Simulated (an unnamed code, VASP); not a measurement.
**Cross-check of TiO2 (Anatase) between VASP and the unnamed code**

One calculation is typed for both programs; each brings its own data sets and cutoff. How far apart do they land? The cell is taken from a series of VASP runs on this material, whose earlier steps may have relaxed, scaled or displaced it; both programs get it as it stands.

Main program and level: unnamed code; plane waves, with VASP 6.6.1 beside it; band structure at r2SCAN, band structure at LDA, DFT+U and band structure at r2SCAN, DFT+U.

### Step 1. Starting point

It takes space group I4_1/amd (No. 141, tetragonal). Conventional cell: a = 3.784 Å, b = 3.784 Å, c = 9.515 Å, α = 90.00°, β = 90.00°, γ = 90.00°. Nearest to Ti lie 6 O at 1.93 to 1.97 Å. Nearest to O lie 3 Ti at 1.93 to 1.97 Å. Farther neighbours and most contacts between anions are not listed.

### Step 2. VASP: band structure, r2SCAN

Levels along a path test the potential and the projectors away from the mesh points.

Lines of VASP's logs that name or quote its potential files are left out.

The input, INCAR:

```
SYSTEM = TiO2
PREC = Accurate
ENCUT = 460
EDIFF = 1E-06
NELM = 100
ISMEAR = 0
SIGMA = 0.03
LREAL = .FALSE.
ALGO = Normal
METAGGA = R2SCAN
LASPH = .TRUE.
NBANDS = 40
LORBIT = 11
LWAVE = .FALSE.
LCHARG = .FALSE.
KPAR = 8
```

The input, POSCAR:

```
TiO2
1.0
   -1.8921000000      1.8921000000      4.7573000000
    1.8921000000     -1.8921000000      4.7573000000
    1.8921000000      1.8921000000     -4.7573000000
Ti O
2 4
Direct
    0.7500000000      0.2500000000      0.5000000000
    0.0000000000      0.0000000000      0.0000000000
    0.7924867405      0.7924867405      0.0000000000
    0.5424867405      0.0424867405      0.5000000000
    0.9575132595      0.4575132595      0.5000000000
    0.2075132595      0.2075132595      0.0000000000
```

The input, KPOINTS:

```
Automatic mesh
0
Gamma
8 8 8
0 0 0
```

The input, KPOINTS_OPT:

```
Line mode
8
Line-mode
Reciprocal
  0.00000000   0.00000000   0.00000000 GAMMA
  0.00000000   0.00000000   0.50000000 X

  0.00000000   0.00000000   0.50000000 X
 -0.07909283   0.07909283   0.50000000 Y

 -0.07909283   0.07909283   0.50000000 Y
 -0.28954641   0.28954641   0.28954641 S

 -0.28954641   0.28954641   0.28954641 S
  0.00000000   0.00000000   0.00000000 GAMMA

  0.00000000   0.00000000   0.00000000 GAMMA
  0.50000000   0.50000000  -0.50000000 Z

  0.50000000   0.50000000  -0.50000000 Z
  0.28954641   0.71045359  -0.28954641 S1

  0.28954641   0.71045359  -0.28954641 S1
  0.00000000   0.50000000   0.00000000 N

  0.00000000   0.50000000   0.00000000 N
  0.25000000   0.25000000   0.25000000 P

  0.25000000   0.25000000   0.25000000 P
  0.50000000   0.50000000  -0.07909283 Y1

  0.50000000   0.50000000  -0.07909283 Y1
  0.50000000   0.50000000  -0.50000000 Z

  0.00000000   0.00000000   0.50000000 X
  0.25000000   0.25000000   0.25000000 P
```

PAW data sets: Ti_sv and O (PBE family, release 64).

Run with:

```bash
$ mpirun -np 8 vasp_std
```

Numbers of over 12 decimals in the logs are rounded to 6 here.

The program printed:

```text
[banner, memory and clock lines left out]
running    8 mpi-ranks, on    1 nodes
 distrk:  each k-point on    1 cores,    8 groups
 distr:  one band on    1 cores,    1 groups

 POSCAR found type information on POSCAR TiO
 POSCAR found :  2 types and       6 ions
|                                                                             |
|           W    W    AA    RRRRR   N    N  II  N    N   GGGG   !!!           |
|           W    W   A  A   R    R  NN   N  II  NN   N  G    G  !!!           |
|           W    W  A    A  R    R  N N  N  II  N N  N  G       !!!           |
|           W WW W  AAAAAA  RRRRR   N  N N  II  N  N N  G  GGG   !            |
|           WW  WW  A    A  R   R   N   NN  II  N   NN  G    G                |
|           W    W  A    A  R    R  N    N  II  N    N   GGGG   !!!           |
|                                                                             |
|     For optimal performance we recommend to set                             |
|       NCORE = 2 up to number-of-cores-per-socket                            |
|     NCORE specifies how many cores store one orbital (NPAR=cpu/NCORE).      |
|     This setting can greatly improve the performance of VASP for DFT.       |
|     The default, NCORE=1 might be grossly inefficient on modern             |
|     multi-core architectures or massively parallel machines. Do your        |
|     Unfortunately you need to use the default for GW and RPA                |
|     calculations (for HF NCORE is supported but not extensively tested      |
|     yet).                                                                   |
|                                                                             |

|                                                                             |
|               ----> ADVICE to this user running VASP <----                  |
|                                                                             |
|     You enforced a specific xc type in the INCAR file but a different       |
|     [... a line on the potential file left out ...]
|     I HOPE YOU KNOW WHAT YOU ARE DOING!                                     |
|                                                                             |

 LDA part: xc-table for (None), standard interpolation
 POSCAR, INCAR and KPOINTS ok, starting setup
 FFT: planning ... GRIDC
 FFT: planning ... GRID_SOFT
 FFT: planning ... GRID
 WAVECAR not read
 entering main loop
       N       E                     dE             d eps       ncg     rms          rms(c)
DAV:   1     0.593276427696E+03    0.59328E+03   -0.21715E+04  4720   0.131E+03
DAV:   2    -0.174924698346E+02   -0.61077E+03   -0.55609E+03  4976   0.428E+02
DAV:   3    -0.969194225297E+02   -0.79427E+02   -0.77987E+02  6296   0.156E+02
DAV:   4    -0.101735054381E+03   -0.48156E+01   -0.47890E+01  7024   0.334E+01
DAV:   5    -0.101870121252E+03   -0.13507E+00   -0.13505E+00  5768   0.457E+00    0.325E+01
DAV:   6    -0.690082047862E+02    0.32862E+02   -0.28390E+01  5776   0.765E+01    0.695E+00
DAV:   7    -0.697664016434E+02   -0.75820E+00   -0.43328E+00  5616   0.140E+01    0.730E+00
DAV:   8    -0.697937171718E+02   -0.27316E-01   -0.16339E-01  6408   0.325E+00    0.369E+00
DAV:   9    -0.698735787890E+02   -0.79862E-01   -0.23892E-01  5784   0.320E+00    0.140E+00
DAV:  10    -0.698642308366E+02    0.93480E-02   -0.58576E-02  5408   0.145E+00    0.460E-01
DAV:  11    -0.698636232928E+02    0.60754E-03   -0.35804E-03  5904   0.845E-01    0.241E-01
DAV:  12    -0.698632839293E+02    0.33936E-03   -0.98109E-04  5448   0.365E-01    0.134E-01
DAV:  13    -0.698631862586E+02    0.97671E-04   -0.56064E-04  5672   0.167E-01    0.204E-02
DAV:  14    -0.698631947530E+02   -0.84944E-05   -0.29583E-05  6168   0.503E-02    0.272E-02
DAV:  15    -0.698631881854E+02    0.65676E-05   -0.76685E-06  6088   0.405E-02    0.548E-03
DAV:  16    -0.698631891266E+02   -0.94117E-06   -0.14527E-06  4552   0.949E-03
   1 F= -.69863189E+02 E0= -.69863189E+02  d E =-.498362E-18
 Start KPOINTS_OPT (optional k-point list driver)
k-point batch [1-59\88]
       N       E                     dE             ncg
DAV:   1    -0.301398681788E+04   -0.66147E+05     4720
DAV:   2    -0.363991667389E+05   -0.33385E+05     4936
DAV:   3    -0.405827666881E+05   -0.41836E+04     6184
DAV:   4    -0.408703172471E+05   -0.28755E+03     6944
DAV:   5    -0.408806582472E+05   -0.10341E+02     5608
DAV:   6    -0.408808992766E+05   -0.24103E+00     6344
DAV:   7    -0.408809044599E+05   -0.51833E-02     5688
DAV:   8    -0.408809045528E+05   -0.92880E-04     5352
DAV:   9    -0.408809045553E+05   -0.24791E-05     3584
DAV:  10    -0.408809045555E+05   -0.19669E-06     3648
k-point batch [60-88\88]
       N       E                     dE             ncg
DAV:   1     0.246481208615E+05   -0.46344E+05     2320
DAV:   2     0.816644016232E+04   -0.16482E+05     2408
DAV:   3     0.610459269589E+04   -0.20618E+04     3144
DAV:   4     0.596467649031E+04   -0.13992E+03     3288
DAV:   5     0.595978361072E+04   -0.48929E+01     2896
DAV:   6     0.595970917824E+04   -0.74432E-01     3072
DAV:   7     0.595970797775E+04   -0.12005E-02     2848
DAV:   8     0.595970794858E+04   -0.29173E-04     2472
DAV:   9     0.595970794753E+04   -0.10490E-05     1776
DAV:  10     0.595970794745E+04   -0.84079E-07     1728
```

Hardware: 8 MPI ranks of Intel Xeon Platinum 8259CL at 2.50GHz (Skylake/Cascade Lake), shared host.

Parts of OUTCAR (step 2):

```text
ion  position               nearest neighbor table
   1  0.750  0.250  0.500-   3 1.93   6 1.93   3 1.93   6 1.93   5 1.97   4 1.97
   2  0.000  0.000  0.000-   4 1.93   5 1.93   4 1.93   5 1.93   3 1.97   6 1.97
   3  0.792  0.792  0.000-   1 1.93   1 1.93   2 1.97
   4  0.542  0.042  0.500-   2 1.93   2 1.93   1 1.97
   5  0.958  0.458  0.500-   2 1.93   2 1.93   1 1.97
   6  0.208  0.208  0.000-   1 1.93   1 1.93   2 1.97

  LATTYP: Found a body centered tetragonal cell.
 ALAT       =     3.7842000000
 C/A-ratio  =     2.5142962846

 Subroutine GETGRP returns: Found 16 space group operations
 (whereof  8 operations were pure point group operations)

The static configuration has the point symmetry D_2d.
 The point group associated with its full space group is D_4h.

 Found     59 irreducible k-points:

   k-points           NKPTS =     59   k-points in BZ     NKDIM =     59   number of bands    NBANDS=     40

   dimension x,y,z NGX =    40 NGY =   40 NGZ =   40
   dimension x,y,z NGXF=    80 NGYF=   80 NGZF=   80

   ENCUT  =  460.0 eV  33.81 Ry    5.81 a.u.   9.55  9.55  9.55*2*pi/ulx,y,z

   NELECT =      48.0000    total number of electrons

 k-points in reciprocal lattice and weights: Automatic mesh
   0.00000000  0.00000000  0.00000000       0.002
   0.12500000  0.00000000  0.00000000       0.016
   0.25000000  0.00000000  0.00000000       0.016
   0.37500000  0.00000000 -0.00000000       0.016
   0.50000000  0.00000000  0.00000000       0.008
   0.12500000  0.12500000  0.00000000       0.016
   0.25000000  0.12500000 -0.00000000       0.031
   0.37500000  0.12500000  0.00000000       0.031
   0.50000000  0.12500000 -0.00000000       0.031
[...]
-0.37500000 -0.37500000  0.37500000       0.004
   0.50000000  0.50000000  0.50000000       0.002

 average (electrostatic) potential at core
       1 -81.7971       2 -81.7971       3 -74.0381       4 -74.0381       5 -74.0381
       6 -74.0381

 E-fermi :   3.1733

 k-point     1 :       0.0000    0.0000    0.0000
  band No.  band energies     occupation
    ...
     20       2.2288      2.00000
     21       2.2723      2.00000
     22       2.2723      2.00000
     23       2.5615      2.00000
     24       2.5615      2.00000
     25       5.5882      0.00000
     26       6.3349      0.00000
     27       7.5024      0.00000
     28       7.5024      0.00000
     29       7.5160      0.00000
    ...

 k-point     2 :       0.1250    0.0000    0.0000
  band No.  band energies     occupation
    ...
     20       1.9037      2.00000
     21       2.1686      2.00000
     22       2.2394      2.00000
     23       2.3695      2.00000
     24       2.5741      2.00000
     25       5.9222      0.00000
     26       6.3951      0.00000
     27       7.0862      0.00000
     28       7.2543      0.00000
     29       7.4555      0.00000
    ...

 k-point     3 :       0.2500    0.0000    0.0000
  band No.  band energies     occupation
    ...
     20       1.3196      2.00000
     21       1.7077      2.00000
     22       2.2199      2.00000
     23       2.2546      2.00000
     24       2.5018      2.00000
     25       6.4369      0.00000
     26       6.6927      0.00000
     27       6.7928      0.00000
     28       7.0793      0.00000
     29       7.3927      0.00000
    ...

  Total        0.2408940      0.2408940      1.0284189      0.0000000      0.0000000      0.0000000
  in kB        5.6653644      5.6653644     24.1864390      0.0000000      0.0000000      0.0000000
  external PRESSURE =      11.8390559 kB  Pullay stress =       0.0000000 kB

  energy-cutoff  :      460.00
  volume of cell :       68.13
      direct lattice vectors                 reciprocal lattice vectors
    -1.892100000  1.892100000  4.757300000     0.000000000  0.264256646  0.105101633
     1.892100000 -1.892100000  4.757300000     0.264256646  0.000000000  0.105101633
     1.892100000  1.892100000 -4.757300000     0.264256646  0.264256646  0.000000000

 POSITION                                       TOTAL-FORCE (eV/Angst)
 -----------------------------------------------------------------------------------
      0.00000      1.89210      2.37865         0.000000      0.000000     -0.000000
      0.00000      0.00000      0.00000         0.000000      0.000000     -0.000000
      0.00000      0.00000      7.54019        -0.000000     -0.000000     -0.129508
      0.00000      1.89210      0.40424        -0.000000     -0.000000     -0.129508
     -0.00000      1.89210      4.35306        -0.000000     -0.000000      0.129508
      0.00000      0.00000      1.97441         0.000000      0.000000      0.129508
 -----------------------------------------------------------------------------------
    total drift:                                0.000000      0.000000     -0.000000

  FREE ENERGIE OF THE ION-ELECTRON SYSTEM (eV)
  ---------------------------------------------------
  free  energy   TOTEN  =       -69.8631891266 eV

  energy  without entropy=      -69.8631891266  energy(sigma->0) =      -69.86318913

 total charge
# of ion       s       p       d       tot
------------------------------------------
    1        2.221   6.302   1.683  10.207
    2        2.221   6.302   1.683  10.207
    3        1.585   3.538   0.000   5.123
    4        1.585   3.538   0.000   5.123
    5        1.585   3.538   0.000   5.123
    6        1.585   3.538   0.000   5.123
--------------------------------------------------
tot         10.782  26.757   3.366  40.906

[... 3 further parts left out ...]
```

This run has no spin polarisation, so a moment on Ti, if there is one, isn't seen.

### Step 3. The unnamed code: band structure, r2SCAN

The unnamed code runs on its default PAW (the set named soft_2) files.

The same cell, functional, mesh and smearing now go to the unnamed code, which takes its cutoff from its data sets.

The input, input.yaml:

```yaml
crystal:
  lattice:
    - [-1.8921, 1.8921, 4.7573]
    - [1.8921, -1.8921, 4.7573]
    - [1.8921, 1.8921, -4.7573]
  atoms:
    - { symbol: Ti, position: [0.75, 0.25, 0.5] }
    - { symbol: Ti, position: [0.0, 0.0, 0.0] }
    - { symbol: O, position: [0.7924867405, 0.7924867405, 0.0] }
    - { symbol: O, position: [0.5424867405, 0.0424867405, 0.5] }
    - { symbol: O, position: [0.9575132595, 0.4575132595, 0.5] }
    - { symbol: O, position: [0.2075132595, 0.2075132595, 0.0] }
hamiltonian:
  xc: r2scan
  pseudopotentials: { kind: paw }
kpoints:
  mp_grid: { grid: [8, 8, 8] }
  band_path:
    path:
      - [0.0, 0.0, 0.0]
      - [0.0, 0.0, 0.21429]
      - [0.0, 0.0, 0.42857]
      - [-0.0113, 0.0113, 0.5]
      - [-0.0452, 0.0452, 0.5]
      - [-0.07909, 0.07909, 0.5]
      - [-0.13922, 0.13922, 0.43987]
      - [-0.22942, 0.22942, 0.34968]
      - [-0.28955, 0.28955, 0.28955]
      - [-0.16546, 0.16546, 0.16546]
      - [-0.04136, 0.04136, 0.04136]
      - [0.07143, 0.07143, -0.07143]
      - [0.28571, 0.28571, -0.28571]
      - [0.5, 0.5, -0.5]
      - [0.43987, 0.56013, -0.43987]
      - [0.34968, 0.65032, -0.34968]
      - [0.28955, 0.71045, -0.28955]
      - [0.16546, 0.62026, -0.16546]
      - [0.04136, 0.53006, -0.04136]
      - [0.03571, 0.46429, 0.03571]
      - [0.14286, 0.35714, 0.14286]
      - [0.25, 0.25, 0.25]
      - [0.32143, 0.32143, 0.15597]
      - [0.42857, 0.42857, 0.01493]
      - [0.5, 0.5, -0.07909]
      - [0.5, 0.5, -0.25948]
      - [0.5, 0.5, -0.43987]
      - [0.03571, 0.03571, 0.46429]
      - [0.14286, 0.14286, 0.35714]
      - [0.25, 0.25, 0.25]
    npoints: 1
scf:
  occupations: { method: gaussian, width: 0.03 }
  n_extra_bands: 9
output:
  forces: true
  stress: true
  eigenvalues: true
  write_density: true
  write_potential: true
  elf: true
  volumetric_format: npy
```

Run with:

```bash
$ dft run input.yaml --threads 4 --pin off --max-ram 9216MiB --backend cpu --events-out ev --progress --plain --runs-dir out
```

The program printed:

```text
scf.n_extra_bands = 9 over 24 filled bands (N_el = 48.0): the run solves 33 bands
Engine: dft, aarch64-unknown-linux-gnu
Pseudopotentials: kind: paw
Pseudopotential: Ti, paw, valence charge 12, recommended cutoff 500 eV (meta_gga), Ti.paw
Pseudopotential: O, paw, valence charge 6, recommended cutoff 500 eV (meta_gga), O.paw
Functional definition: r2SCAN
  parameter k0 = 0.174
  parameter k1 = 0.065
  parameter a1 = 4.9479
  exchange = r2scan_x(k0 = k0, k1 = k1, a1 = a1)
  correlation = r2scan_c
Crystal: 6 atoms, lattice volume = 68.125 Å³
Basis set: ecut = 500 eV, 1693 PW (Γ), exchange–correlation on 160×160×160 points (64 copies of the dense FFT grid, shifted against one another)
Bands: 33, of which v1, the nominal top of the filled ones, is band 24 counted from 1 (23 counted from 0)
Symmetry: 16 space group operations
Space group: I41/amd (ITA 141), of the structure as read, at distance tolerance 4.1e-5 Å
k-points: 59 of 512
Non-local potential: Ti, projectors of the file, l = 0: 3, l = 1: 2, l = 2: 3, l = 3: 1
Non-local potential: O, projectors of the file, l = 0: 2, l = 1: 2, l = 2: 1
PAW form: soft (Blöchl's): semilocal exchange-correlation on the pseudo side does not see the compensation charge
PAW frozen core: Ti, regenerated for the run's functional (the file was generated under x = pbe(κ = 0.804, μ = 0.219515), c = pbe(β = 0.066725))
PAW frozen core: O, regenerated for the run's functional (the file was generated under x = pbe(κ = 0.804, μ = 0.219515), c = pbe(β = 0.066725))
PAW one-centre angular grid: Ti, 590 points (default); XC on 160 Gauss nodes
PAW one-centre angular grid: O, 302 points (default); XC on 160 Gauss nodes
Initial density: superposition of atomic densities (neutral atoms: chi_scale 0, normalization atom), corrected by the library's trained network
Initial wavefunctions: pseudopotential atomic-orbital guess
Functional: x = r2scan, c = r2scan; τ floored in thin density (d = 2e-4 eV/Å³)
SCF iter   1: F=—  HF=-7292.636165 eV  |F-HF|=—  |Δ(HF+E_count)|=         —  Δρ=2.70e-2  dr2=5.79e-1  dr2_τ=3.99e-1  ethr=1.77e-3  ⟨swp⟩=6.2  Hψ=8214  notcnv=0  defer=7
preconditioner: auto → none  [insulator: Δε(μ)=3.086 eV  Ē_g=11.663 eV  σ=0.030 eV  W_gap=1.00  n_scr=14 (ndim 8)  ℏωp=25.4 eV  f_vac=0.103  D(μ)=0.00/eV (n_scr^D=0)  ε∞_Penn≈5.8]
SCF iter   2: F=—  HF=-7292.820128 eV  |F-HF|=—  |Δ(HF+E_count)|=   1.84e-1  Δρ=3.62e-2  dr2=8.41e-1  dr2_τ=1.01e-1  ethr=1.21e-3  ⟨swp⟩=3.0  Hψ=4296  notcnv=0  defer=178
SCF iter   3: F=—  HF=-7292.659159 eV  |F-HF|=—  |Δ(HF+E_count)|=   1.61e-1  Δρ=6.45e-3  dr2=1.13e-2  dr2_τ=1.32e-3  ethr=1.21e-3  ⟨swp⟩=2.0  Hψ=2827  notcnv=0  defer=178
SCF iter   4: F=—  HF=-7292.660996 eV  |F-HF|=—  |Δ(HF+E_count)|=   1.84e-3  Δρ=1.70e-3  dr2=2.33e-3  dr2_τ=2.05e-4  ethr=2.36e-5  ⟨swp⟩=2.1  Hψ=3037  notcnv=0  defer=178
SCF iter   5: F=—  HF=-7292.660588 eV  |F-HF|=—  |Δ(HF+E_count)|=   4.08e-4  Δρ=2.53e-4  dr2=1.11e-5  dr2_τ=3.76e-6  ethr=4.86e-6  ⟨swp⟩=2.0  Hψ=2832  notcnv=0  defer=178
SCF iter   6: F=—  HF=-7292.660607 eV  |F-HF|=—  |Δ(HF+E_count)|=   1.88e-5  Δρ=5.59e-5  dr2=1.53e-6  dr2_τ=1.51e-7  ethr=2.32e-8  ⟨swp⟩=2.2  Hψ=3222  notcnv=0  defer=178
SCF iter   7: F=—  HF=-7292.660607 eV  |F-HF|=—  |Δ(HF+E_count)|=   4.85e-8  Δρ=2.12e-5  dr2=4.17e-7  dr2_τ=1.12e-8  ethr=3.19e-9  ⟨swp⟩=1.7  Hψ=2774  notcnv=0  defer=178
SCF iter   8: F=-7292.660607 eV  HF=-7292.660607 eV  |F-HF|=2.82e-11  |Δ(HF+E_count)|=   7.25e-8  Δρ=8.65e-7  dr2=2.04e-10  dr2_τ=7.70e-11  ethr=2.08e-10  ⟨swp⟩=11.6  Hψ=12551  notcnv=0
SCF 1 converged in 8 iterations: F = -7292.660607 eV  dr2 = 2.04e-10
  greatest PAW one-centre occupation: 1.000 electrons in one spin orbital (limit 2), on the Ti atom at site 1 (counted from 0), in its partial waves of l = 0
NSCF: frozen V_eff on 30 k-points
SCF converged after 8 iterations
Free energy (F): -7292.660607 eV
Harris-Foulkes:  -7292.660607 eV  (|F-HF|=2.82e-11)
Internal energy: -7292.660607 eV  (E = F + TS)
E sigma→0 (E₀):  -7292.660607 eV
Fermi energy:    8.195569 eV
--- Per-component energies (eV) ---
  E_band       = -505.769722
  E_kinetic    = 1252.298036
  E_local      = -3568.096978  (includes V_loc(G=0)·N_el)
  E_nonlocal   = 191.986159
  E_hartree    = 1382.069654
  E_xc         = -482.856139
  E_vxc        = -693.509546  (∫ρ·V_xc dr)
  E_paw        = -2747.708616  (= ΣΔE_a)
  E_vpaw       = -498.450168  (= ΣTr[D̂ρ^β])
  E_aug_tail   = 0.004659  (compensation charges beyond the density's cutoff)
  E_vtau       = 45.858978  (kinetic-family band-sum trace: ∫τ·v_τ [+ j·A + Jᵃ·Aᵃ] dr)
  E_ewald      = -3319.722704
  E_core_change = -0.634678  (= ΣΔE_core)
  E_smearing   = -0.000000  (= −TS)
  E_closure    = -0.000000  (closes the sum)
  Σ components = -7292.660607   (vs F -7292.660607, Δ=0.00e0)
--- Forces (eV/Å), atoms counted from 1 ---
  atom   1  Ti     0.00000000     0.00000000     0.00000000
  atom   2  Ti    -0.00000000     0.00000000    -0.00000000
  atom   3  O      0.00000000     0.00000000    -0.10161237
  atom   4  O     -0.00000000    -0.00000000    -0.10161237
  atom   5  O     -0.00000000     0.00000000     0.10161237
  atom   6  O      0.00000000     0.00000000     0.10161237
  max |Σ_I F_I| component: 2.78e-17 eV/Å
--- Stress (GPa, compression-positive) ---
        0.211695      -0.000000       0.000000
       -0.000000       0.211695      -0.000000
        0.000000      -0.000000       2.127047
  P = ⅓ Tr σ = 0.8501 GPa (8.501 kbar)
--- Band table (eV; the first three rows and the last of 59) ---
  k-point 0: bands = [... 20 lower, 6.1974, 6.1974, 6.4757, 6.4757, 9.4784, 10.2188, 11.3987, 11.3987, ... 5 higher]
  k-point 1: bands = [... 20 lower, 5.8545, 5.8573, 6.2194, 6.6412, 10.0695, 10.3008, 10.8120, 11.1394, ... 5 higher]
  k-point 2: bands = [... 20 lower, 5.0553, 5.9671, 6.3438, 6.7053, 10.3402, 10.4826, 10.8831, 11.0993, ... 5 higher]
  k-point 58: bands = [... 20 lower, 5.6775, 5.6775, 6.8364, 6.8364, 9.8361, 9.8361, 11.1573, 11.1573, ... 5 higher]
```

The job ended after 11 s (4 threads of Arm Neoverse V1, shared host; peak memory 0.71 GiB).

(Part 1 of 3 ends here.)

[Lines on the potential files, build, host, timing and source positions are cut from VASP's logs without a mark.]

[Logs are printed without paths, hosts, clocks, repeated set-up lines and the standing remarks that a program may print on its own settings, such as how far it seeks lower states.]

[Hosts, paths, dates, database ids (printed as entryN), source tags and the programs' standing remarks are cut or masked in the printed files.]
